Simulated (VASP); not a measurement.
# BaMg2Sb2 (series) (P-3m1) in VASP: notebook, part 2 of 2

VASP 6.6.1.

## (3) Single point, PBEsol

INCAR

```
  PREC = Accurate
  ENCUT = 520
  EDIFF = 1E-7
  ISMEAR = 0
  SIGMA = 0.02
  LREAL = False
  LASPH = True
  NELM = 100
  ALGO = Fast
  ISIF = 2
  LWAVE = False
  LCHARG = False
  GGA = PS
  NBANDS = 20
```

KPOINTS

```
Automatic mesh
0
Gamma
  3 3 2
```

POSCAR

```
BaMg2Sb2
1.0
    4.7700000000      0.0000000000      0.0000000000
   -2.3850000000      4.1309411761      0.0000000000
    0.0000000000      0.0000000000      8.1000000000
Ba Mg Sb
1 2 2
Direct
    0.0000000000      0.0000000000      0.0000000000
    0.3333333333      0.6666666667      0.6247000000
    0.6666666667      0.3333333333      0.3753000000
    0.3333333333      0.6666666667      0.2680000000
    0.6666666667      0.3333333333      0.7320000000
```

Potentials or basis: VASP PAW PBE potentials, release 64 (Ba_sv, Mg, Sb).

Started as:

```bash
$ cat potpaw_PBE.64/Ba_sv/POTCAR potpaw_PBE.64/Mg/POTCAR potpaw_PBE.64/Sb/POTCAR > POTCAR
$ mpirun -np 1 vasp_std > vasp.out
```

OUTCAR:

```text
PREC = Accurate
   ENCUT = 520
   EDIFF = 1E-7
   ISMEAR = 0
   LREAL = False
   LASPH = True
   NELM = 100
   ISIF = 2
   GGA = PS

 ion  position               nearest neighbor table
   1  0.000  0.000  0.000-   4 3.51   5 3.51   5 3.51   4 3.51   5 3.51   4 3.51   2 4.10   3 4.10
                             2 4.10   3 4.10   3 4.10   2 4.10
   2  0.333  0.667  0.625-   5 2.89   5 2.89   5 2.89   4 2.89   3 3.42   3 3.42   3 3.42   1 4.10
                             1 4.10   1 4.10
   3  0.667  0.333  0.375-   4 2.89   4 2.89   4 2.89   5 2.89   2 3.42   2 3.42   2 3.42   1 4.10
                             1 4.10   1 4.10
   4  0.333  0.667  0.268-   3 2.89   3 2.89   3 2.89   2 2.89   1 3.51   1 3.51   1 3.51
[... 326 lines left out ...]
  -------------------------------------------------------------------------------------
  Total        0.3603714      0.3603714     -0.3282274      0.0000000      0.0000000     -0.0000000
  in kB        3.6174998      3.6174998     -3.2948297      0.0000000      0.0000000     -0.0000000
  external PRESSURE =       1.3133900 kB  Pullay stress =       0.0000000 kB

 VOLUME and BASIS-vectors are now :
 -----------------------------------------------------------------------------
  energy-cutoff  :      520.00
  volume of cell :      159.61
      direct lattice vectors                 reciprocal lattice vectors
     4.770000000  0.000000000  0.000000000     0.209643606  0.121037792  0.000000000
    -2.385000000  4.130941176  0.000000000     0.000000000  0.242075585  0.000000000
     0.000000000  0.000000000  8.100000000     0.000000000  0.000000000  0.123456790

 POSITION                                       TOTAL-FORCE (eV/Angst)
 -----------------------------------------------------------------------------------
      0.00000      0.00000      0.00000         0.000000      0.000000     -0.000000
     -0.00000      2.75396      5.06007        -0.000000      0.000000     -0.008372
      2.38500      1.37698      3.03993         0.000000     -0.000000      0.008372
     -0.00000      2.75396      2.17080        -0.000000      0.000000     -0.129469
      2.38500      1.37698      5.92920         0.000000     -0.000000      0.129469
 -----------------------------------------------------------------------------------
    total drift:                                0.000000      0.000000     -0.000000

  FREE ENERGIE OF THE ION-ELECTRON SYSTEM (eV)
  ---------------------------------------------------
  free  energy   TOTEN  =       -18.3240008740 eV

  energy  without entropy=      -18.3240008740  energy(sigma->0) =      -18.32400087
```

OSZICAR:

```text
N       E                     dE             d eps       ncg     rms          rms(c)
DAV:   1     0.120521407528E+03    0.12052E+03   -0.86847E+03   240   0.963E+02
DAV:   2    -0.770644018658E+01   -0.12823E+03   -0.12415E+03   328   0.158E+02
DAV:   3    -0.187673062090E+02   -0.11061E+02   -0.11012E+02   308   0.517E+01
[... 17 lines left out ...]
RMM:  21    -0.183240153112E+02    0.27824E-05   -0.60849E-07   316   0.310E-03    0.642E-02
RMM:  22    -0.183240058641E+02    0.94470E-05   -0.87619E-06   423   0.101E-02    0.376E-02
RMM:  23    -0.183240017198E+02    0.41443E-05   -0.56736E-06   408   0.791E-03    0.179E-02
RMM:  24    -0.183240009675E+02    0.75227E-06   -0.93209E-07   317   0.320E-03    0.120E-02
RMM:  25    -0.183240008740E+02    0.93504E-07   -0.23372E-07   198   0.169E-03
   1 F= -.18324001E+02 E0= -.18324001E+02  d E =-.179462E-21
```

stdout:

```text
POSCAR found type information on POSCAR BaMgSb
 POSCAR found :  3 types and       5 ions
 scaLAPACK will be used
 -----------------------------------------------------------------------------
|                                                                             |
|                                                                             |
|     You enforced a specific xc type in the INCAR file but a different       |
|     I HOPE YOU KNOW WHAT YOU ARE DOING!                                     |
|                                                                             |
 -----------------------------------------------------------------------------

 LDA part: xc-table for (Slater+PW92), standard interpolation
 POSCAR, INCAR and KPOINTS ok, starting setup
 FFT: planning ... GRIDC
 FFT: planning ... GRID_SOFT
 FFT: planning ... GRID
 WAVECAR not read
 entering main loop
 num prob  num prob  num prob RMM:  25    -0.183240008740E+02    0.93504E-07   -0.23372E-07   198   0.169E-03
```

It took 27 s on 1 thread of Intel Xeon Platinum 8559C (Emerald Rapids), shared host; peak memory 0.27 GiB.

What came out:

- Free energy: -18.3240 eV
- Pressure: 0.1 GPa
- Largest force: 0.129 eV/Å
- Band gap on the k mesh: 0.98 eV, indirect (least direct gap 1.46 eV)

Forces in eV/Å, atoms in the order of the input:
```
Ba   0.000  0.000  0.000
Mg   0.000  0.000 -0.008
Mg   0.000  0.000  0.008
Sb   0.000  0.000 -0.129
Sb   0.000  0.000  0.129
```

Levels at points of the mesh, in eV from the valence-band top:
| k point | band 10 | band 11 | band 12 | band 13 | band 14 | band 15 |
| --- | --- | --- | --- | --- | --- | --- |
| (0.00, 0.00, 0.00) | -0.03 | 0.00 | 0.00 | 1.46 | 1.50 | 2.06 |
| (0.00, 0.00, 0.50) | -0.67 | -0.54 | -0.54 | 1.37 | 2.29 | 2.38 |

Caveat: the k mesh is coarse (spacing up to 0.51 Å⁻¹), so the values aren't converged; the PAW data sets were made with another functional, which shifts forces and pressure a little; spin-orbit coupling is left out, which moves the levels of the heavy elements; an odd mesh through Γ misses points on the zone boundary, where band edges often lie.
